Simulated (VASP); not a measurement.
# TiRh (Pm-3m) in VASP: notebook

Runs on TiRh. Level: PBEsol. Tasks: single point, relaxation of cell and atoms.

Program: VASP 6.6.1. These are calculated values, not measurements. Logs are shortened: lines on timing, memory, paths and dates and some standing lists are left out, and cuts for length are marked.

### Step 1. The cell of the first run

Symmetry: Pm-3m, No. 221, cubic system. Conventional cell: a = 3.072 Å, b = 3.072 Å, c = 3.072 Å, α = 90.00°, β = 90.00°, γ = 90.00°. Ti (site symmetry m-3m) has 8 Rh at 2.66 Å and 6 Ti at 3.07 Å within 3.5 Å. Within 3.5 Å of Rh (site symmetry m-3m) lie 8 Ti at 2.66 Å and 6 Rh at 3.07 Å.

### Step 2. Single point, PBEsol

The input, INCAR:

```
  PREC = Accurate
  ENCUT = 500
  EDIFF = 1E-6
  ISMEAR = 1
  SIGMA = 0.1
  LREAL = False
  LASPH = True
  NELM = 120
  ALGO = Normal
  ISIF = 2
  LWAVE = False
  LCHARG = False
  GGA = PS
  NBANDS = 20
  GGA_COMPAT = False
```

The input, KPOINTS:

```
regular mesh
0
Gamma
  8 8 8
```

The input, POSCAR:

```
TiRh
1.0
    3.0715985898      0.0000000000      0.0000000000
    0.0000000000      3.0715985898      0.0000000000
    0.0000000000      0.0000000000      3.0715985898
Ti Rh
1 1
Direct
    0.5000000000      0.5000000000      0.5000000000
    0.0000000000      0.0000000000      0.0000000000
```

Potentials or basis: VASP PAW PBE potentials, release 64 (Ti_sv, Rh_pv).

The run is started by

```bash
> cat potpaw_PBE.64/Ti_sv/POTCAR potpaw_PBE.64/Rh_pv/POTCAR > POTCAR
> mpirun -np 1 vasp_std > vasp.out
```

OUTCAR:

```text
PREC = Accurate
   ENCUT = 500
   EDIFF = 1E-6
   ISMEAR = 1
   LREAL = False
   LASPH = True
   NELM = 120
   ISIF = 2
   GGA = PS

 ion  position               nearest neighbor table
   1  0.500  0.500  0.500-   2 2.66   2 2.66   2 2.66   2 2.66   2 2.66   2 2.66   2 2.66   2 2.66

   2  0.000  0.000  0.000-   1 2.66   1 2.66   1 2.66   1 2.66   1 2.66   1 2.66   1 2.66   1 2.66

  LATTYP: Found a simple cubic cell.
 ALAT       =     3.0715985898

  Lattice vectors:

 A1 = (   3.0715985898,   0.0000000000,   0.0000000000)
 A2 = (   0.0000000000,   3.0715985898,   0.0000000000)
 A3 = (   0.0000000000,   0.0000000000,   3.0715985898)

Analysis of symmetry for initial positions (statically):
=====================================================================
 Subroutine PRICEL returns:
 Original cell was already a primitive cell.

 Routine SETGRP: Setting up the symmetry group for a
 simple cubic supercell.

 Subroutine GETGRP returns: Found 48 space group operations
 (whereof 48 operations were pure point group operations)
 out of a pool of 48 trial point group operations.

The static configuration has the point symmetry O_h .

Analysis of symmetry for dynamics (positions and initial velocities):
=====================================================================
 Subroutine PRICEL returns:
 Original cell was already a primitive cell.

 Routine SETGRP: Setting up the symmetry group for a
 simple cubic supercell.

 Subroutine GETGRP returns: Found 48 space group operations
 (whereof 48 operations were pure point group operations)
 out of a pool of 48 trial point group operations.

The dynamic configuration has the point symmetry O_h .

 Subroutine INISYM returns: Found 48 space group operations
 (whereof 48 operations are pure point group operations),
 and found     1 'primitive' translations

----------------------------------------------------------------------------------------

                                     Primitive cell

  volume of cell :      28.9797

  direct lattice vectors                    reciprocal lattice vectors
     3.071598590  0.000000000  0.000000000     0.325563374  0.000000000  0.000000000
     0.000000000  3.071598590  0.000000000     0.000000000  0.325563374  0.000000000
     0.000000000  0.000000000  3.071598590     0.000000000  0.000000000  0.325563374

  length of vectors
     3.071598590  3.071598590  3.071598590     0.325563374  0.325563374  0.325563374

  position of ions in fractional coordinates (direct lattice)
[... 77 lines left out ...]
   ENCUT  =  500.0 eV  36.75 Ry    6.06 a.u.   5.60  5.60  5.60*2*pi/ulx,y,z
   NELM   =    120;   NELMIN=  2; NELMDL= -5     # of ELM steps
   EDIFF  = 0.1E-05   stopping-criterion for ELM
   LREAL  =      F    real-space projection
   EDIFFG = 0.1E-04   stopping-criterion for IOM
   NSW    =      0    number of steps for IOM
   IBRION =     -1    ionic relax: 0-MD 1-quasi-New 2-CG
   NFREE  =      0    steps in history (QN), initial steepest desc. (CG)
   ISIF   =      2    stress and relaxation
   ISYM   =      2    0-nonsym 1-usesym 2-fastsym
   POTIM  = 0.5000    time-step for ionic-motion
   TEBEG  =    0.0;   TEEND  =   0.0 temperature during run
   PSTRESS=    0.0 pullay stress
   NELECT =      27.0000    total number of electrons
   NUPDOWN=      -1.0000    fix difference up-down
   EMIN   =  10.00;   EMAX   =-10.00  energy-range for DOS
   EFERMI =   0.00;   METHOD = LEGACY
   ISMEAR =     1;   SIGMA  =   0.10  broadening in eV -4-tet -1-fermi 0-gaus
   EFERMI_NEDOS =   21; number of points for ismear=-14 and -15
   IALGO  =     38    algorithm
   IMIX   =      4    mixing-type and parameters
     AMIX     =   0.40;   BMIX     =  1.00
     AMIX_MAG =   1.60;   BMIX_MAG =  1.00
  volume/ion in A,a.u.               =      14.49        97.78
  Fermi-wavevector in a.u.,A,eV,Ry     =   1.598938  3.021555 34.784692  2.556603
  Thomas-Fermi vector in A             =   2.696309
   LORBIT       =      0    0 simple, 1 ext, 2 COOP (PROOUT), +10 PAW based schemes
   GGA     = PS    functional components
   LHFCALC =     F    Hartree Fock is set to
   AEXX    =    0.0000 exact exchange contribution
   IVDW    =     0    specifies the selected vdW correction
   LEPSILON=     F    determine dielectric tensor
   LRPA    =     F    only Hartree local field effects (RPA)
 non-spin polarized calculation
 Methfessel and Paxton  Order N= 1 SIGMA  =   0.10
  energy-cutoff  :      500.00
  volume of cell :       28.98
 maximum number of plane-waves:       756
 NGX is ok and might be reduce to    24
   NGX = 11   NGY = 11   NGZ = 11

 number of electron      27.0000016 magnetization

 Free energy of the ion-electron system (eV)
  ---------------------------------------------------
  ext. energy  EPLUGINS =         0.00000000
  ---------------------------------------------------
  free energy    TOTEN  =       -17.93048884 eV

  energy without entropy =      -17.93117269  energy(sigma->0) =      -17.93071679

 E-fermi :  11.1199     XC(G=0): -13.2114

 val. band max:       11.1085543865   @ k =   0.5000   0.5000   0.1250
 cond. band min:      11.1276062372   @ k =   0.3750   0.3750   0.3750
 fundamental gap:      0.0190518507
 Fermi energy:        11.1198880346

 k-point     1 :       0.0000    0.0000    0.0000
  band No.  band energies     occupation
      1     -46.2038      2.00000
      2     -35.6573      2.00000
      3     -35.6573      2.00000
      4     -35.6573      2.00000
      5     -22.4255      2.00000
      6     -22.4255      2.00000
[... 541 lines left out ...]
     19      14.9398      0.00000
     20      20.2844      0.00000

 [... further k-points ...]

------------------------ aborting loop because EDIFF is reached ----------------------------------------

  FORCE on cell =-STRESS in cart. coord.  units (eV):
  Direction    XX          YY          ZZ          XY          YZ          ZX
  --------------------------------------------------------------------------------------
  -------------------------------------------------------------------------------------
  Total       -0.0097152     -0.0097152     -0.0097152     -0.0000000      0.0000000     -0.0000000
  in kB       -0.5371179     -0.5371179     -0.5371179     -0.0000000      0.0000000     -0.0000000
  external PRESSURE =      -0.5371179 kB  Pullay stress =       0.0000000 kB

 VOLUME and BASIS-vectors are now :
 -----------------------------------------------------------------------------
  energy-cutoff  :      500.00
  volume of cell :       28.98
      direct lattice vectors                 reciprocal lattice vectors
     3.071598590  0.000000000  0.000000000     0.325563374  0.000000000  0.000000000
     0.000000000  3.071598590  0.000000000     0.000000000  0.325563374  0.000000000
     0.000000000  0.000000000  3.071598590     0.000000000  0.000000000  0.325563374

 POSITION                                       TOTAL-FORCE (eV/Angst)
 -----------------------------------------------------------------------------------
      1.53580      1.53580      1.53580         0.000000      0.000000      0.000000
      0.00000      0.00000      0.00000         0.000000      0.000000      0.000000
 -----------------------------------------------------------------------------------
    total drift:                                0.000000      0.000000     -0.000000

  FREE ENERGIE OF THE ION-ELECTRON SYSTEM (eV)
  ---------------------------------------------------
  free  energy   TOTEN  =       -17.9304888359 eV

  energy  without entropy=      -17.9311726949  energy(sigma->0) =      -17.93071679
```

OSZICAR:

```text
N       E                     dE             d eps       ncg     rms          rms(c)
DAV:   1     0.295458385217E+03    0.29546E+03   -0.14720E+04  1400   0.157E+03
DAV:   2    -0.770916254048E+00   -0.29623E+03   -0.28762E+03  1460   0.471E+02
DAV:   3    -0.196528828830E+02   -0.18882E+02   -0.18537E+02  2300   0.110E+02
DAV:   4    -0.202738215580E+02   -0.62094E+00   -0.61938E+00  1648   0.155E+01
DAV:   5    -0.202903973070E+02   -0.16576E-01   -0.16575E-01  1828   0.219E+00    0.133E+01
DAV:   6    -0.190709586839E+02    0.12194E+01   -0.12661E+01  1468   0.314E+01    0.120E+01
DAV:   7    -0.182708172690E+02    0.80014E+00   -0.12326E+01  1600   0.236E+01    0.455E+00
DAV:   8    -0.179269478464E+02    0.34387E+00   -0.11498E+00  1596   0.868E+00    0.119E+00
DAV:   9    -0.179407161663E+02   -0.13768E-01   -0.15349E-01  1852   0.257E+00    0.103E+00
DAV:  10    -0.179308442847E+02    0.98719E-02   -0.44892E-02  1564   0.166E+00    0.179E-01
DAV:  11    -0.179306794357E+02    0.16485E-03   -0.46718E-04  1668   0.168E-01    0.129E-01
DAV:  12    -0.179304996794E+02    0.17976E-03   -0.54125E-04  1540   0.141E-01    0.282E-02
DAV:  13    -0.179304886470E+02    0.11032E-04   -0.44040E-05  1708   0.389E-02    0.815E-03
DAV:  14    -0.179304888359E+02   -0.18892E-06   -0.26074E-06  1404   0.153E-02
   1 F= -.17930489E+02 E0= -.17930717E+02  d E =0.683859E-03
```

Run time: 15 s. Hardware: 1 thread of Intel Xeon 8481C, shared host; peak memory 0.15 GiB.

What came out:

| Quantity | Value |
| --- | --- |
| Free energy | -17.9305 eV |
| Pressure | -0.1 GPa |
| Band gap on the k mesh | zero (an odd number of electrons rules out a gap without spin polarisation) |

Caveat: the PAW data sets were made with another functional, which shifts forces and pressure a little.

### Step 3. Relaxation of cell and atoms, PBEsol, target pressure 10 GPa, at which the enthalpy is minimised

This run uses another cell than the first one, of 15.12 Å³/atom.

The input, INCAR:

```
SYSTEM = TiRh
PREC = Accurate ; ENCUT = 500
EDIFF = 1E-7 ; ISMEAR = 1
SIGMA = 0.1 ; LREAL = .FALSE.
LASPH = .TRUE. ; NELM = 120
ALGO = Normal ; ISIF = 3
LWAVE = .FALSE. ; LCHARG = .FALSE.
GGA = PS ; IBRION = 2
NSW = 60 ; EDIFFG = -0.01
PSTRESS = 100.0 ; GGA_COMPAT = .FALSE.
NELMIN = 4
```

The input, KPOINTS:

```
regular mesh
0
G
  8 8 8
  0 0 0
```

The input, POSCAR:

```
TiRh
1.0
    3.1152020000      0.0000000000      0.0000000000
    0.0000000000      3.1152020000      0.0000000000
    0.0000000000      0.0000000000      3.1152020000
Ti Rh
1 1
Direct
    0.5000000000      0.5000000000      0.5000000000
    0.0000000000      0.0000000000      0.0000000000
```

Potentials or basis: VASP PAW PBE potentials, release 64 (Ti_sv, Rh_pv).

The run is started by

```bash
> cat potpaw_PBE.64/Ti_sv/POTCAR potpaw_PBE.64/Rh_pv/POTCAR > POTCAR
> mpirun -np 1 vasp_std > vasp.out
```

It took 2.1 min on 1 thread of Intel Xeon 8481C, shared host; peak memory 0.15 GiB.

The run converged. Its results:

| Item | Value |
| --- | --- |
| Free energy | -17.8943 eV |
| Relaxed volume | 13.88 Å³/atom |
| Relaxed cell | a = 3.028 Å, b = 3.028 Å, c = 3.028 Å, α = 90.00°, β = 90.00°, γ = 90.00° |
| Space group after relaxing (to 0.1 Å) | Pm-3m (No. 221) |
| Energy change on relaxing (the run minimises the enthalpy) | +2.1 meV/atom |
| Ionic steps | 7 |
| Pressure after relaxing | 10.0 GPa |
| Band gap on the k mesh | zero (an odd number of electrons rules out a gap without spin polarisation) |

Step by step:
| step | energy change (eV) | largest force (eV/Å) | pressure (GPa) | volume (Å³) |
| --- | --- | --- | --- | --- |
| 1 | 0.0000 | 0.0000 | -8.05 | 30.23 |
| 2 | 0.9913 | 0.0000 | 69.92 | 23.38 |
| 3 | -0.0043 | 0.0000 | 8.69 | 27.90 |
| 4 | 0.0027 | 0.0000 | 9.78 | 27.78 |
| 5 | 0.0057 | 0.0000 | 10.22 | 27.73 |
| 6 | 0.0016 | 0.0000 | 9.64 | 27.80 |
| 7 | 0.0043 | 0.0000 | 10.00 | 27.75 |

Final structure:
```
Ti Rh
1.0
     3.02760    0.00000    0.00000
     0.00000    3.02760    0.00000
     0.00000    0.00000    3.02760
Ti Rh
1 1
Cartesian
  1.5138 1.5138 1.5138
  0.0000 3.0276 0.0000
```

Levels at points of the mesh, in eV from the Fermi level:
```tsv
k point	band 11	band 12	band 13	band 14	band 15	band 16
(0.00, 0.00, 0.00)	-2.56	-2.56	-2.56	0.85	0.85	2.72
(0.50, 0.00, 0.00)	-2.86	-2.86	-1.82	-1.36	0.26	0.26
(0.50, 0.50, 0.00)	-4.01	-0.85	-0.01	0.80	0.80	1.29
(0.50, 0.50, 0.50)	-2.02	-2.02	-2.02	-0.77	-0.77	2.65
```

Caveat: the cell is relaxed towards a set pressure, so the run minimises the enthalpy, not the energy; the PAW data sets were made with another functional, which shifts forces and pressure a little.

### Step 4. Single point, PBEsol

This run uses another cell than the first one, of 12.95 Å³/atom.

The input, INCAR:

```
  ALGO = Normal
  EDIFF = 1E-6
  ENCUT = 500
  GGA = PS
  GGA_COMPAT = F
  ISIF = 2
  ISMEAR = 1
  LASPH = T
  LCHARG = T
  LELF = T
  LREAL = F
  LVHAR = T
  LWAVE = F
  NBANDS = 20
  NELM = 120
  PREC = Accurate
  SIGMA = 0.1
```

The input, KPOINTS:

```
k-points
0
Gamma
  8 8 8
```

The input, POSCAR:

```
TiRh
1.0
    2.9589208131      0.0000000000      0.0000000000
    0.0000000000      2.9589208131      0.0000000000
    0.0000000000      0.0000000000      2.9589208131
Ti Rh
1 1
Direct
    0.5000000000      0.5000000000      0.5000000000
    0.0000000000      0.0000000000      0.0000000000
```

The run is started by

```bash
> cat potpaw_PBE.64/Ti_sv/POTCAR potpaw_PBE.64/Rh_pv/POTCAR > POTCAR
> mpirun -np 1 vasp_std > vasp.out
```

Wall time 13 s (1 thread of Intel Xeon (Emerald Rapids), shared host); peak memory 0.15 GiB.

It converged, with:

```yaml
Free_energy: -17.6677 eV
Pressure: 30.0 GPa
Band_gap_on_the_k_mesh: zero (an odd number of electrons rules out a gap without spin polarisation)
```

Levels at points of the mesh, in eV from the Fermi level:
```
           k point  band 10  band 11  band 12  band 13  band 14  band 15  band 16  band 17
(0.00, 0.00, 0.00)    -6.36    -2.81    -2.81    -2.81     0.89     0.89     2.98     2.98
(0.50, 0.00, 0.00)    -3.93    -3.12    -3.12    -1.99    -1.61     0.22     0.22     0.86
(0.50, 0.50, 0.00)    -4.42    -4.42    -0.91     0.01     0.92     0.92     1.39     2.79
(0.50, 0.50, 0.50)    -4.70    -2.22    -2.22    -2.22    -0.82    -0.82     2.88     2.88
```

Caveat: the cell stands under pressure; the PAW data sets were made with another functional, which shifts forces and pressure a little.

### Step 5. Summary

| task | cell | gap on the mesh (eV) | pressure (GPa) |
| --- | --- | --- | --- |
| single point | a = 3.072 Å, 2 atoms | none | -0.1 |
| relaxation of cell and atoms | relaxed to 10 GPa from a = 3.115 Å, 2 atoms | none | 10.0 |
| single point | a = 2.959 Å, 2 atoms | none | 30.0 |

Alike in all rows: level PBEsol; potentials or basis VASP PAW PBE potentials, release 64 (Ti_sv, Rh_pv); no spin polarisation; k mesh 8 × 8 × 8; cutoff (eV) 500; smearing methfessel-paxton 0.1 eV.

Caveats: the PAW data sets were made with another functional, which shifts forces and pressure a little; the cell is relaxed towards a set pressure, so the run minimises the enthalpy, not the energy (at least some runs); the cell stands under pressure (at least some runs).

Absolute energies hang on the potentials; compare differences alone.

The gap in the log of VASP goes by the Fermi energy; the results here count the filled bands.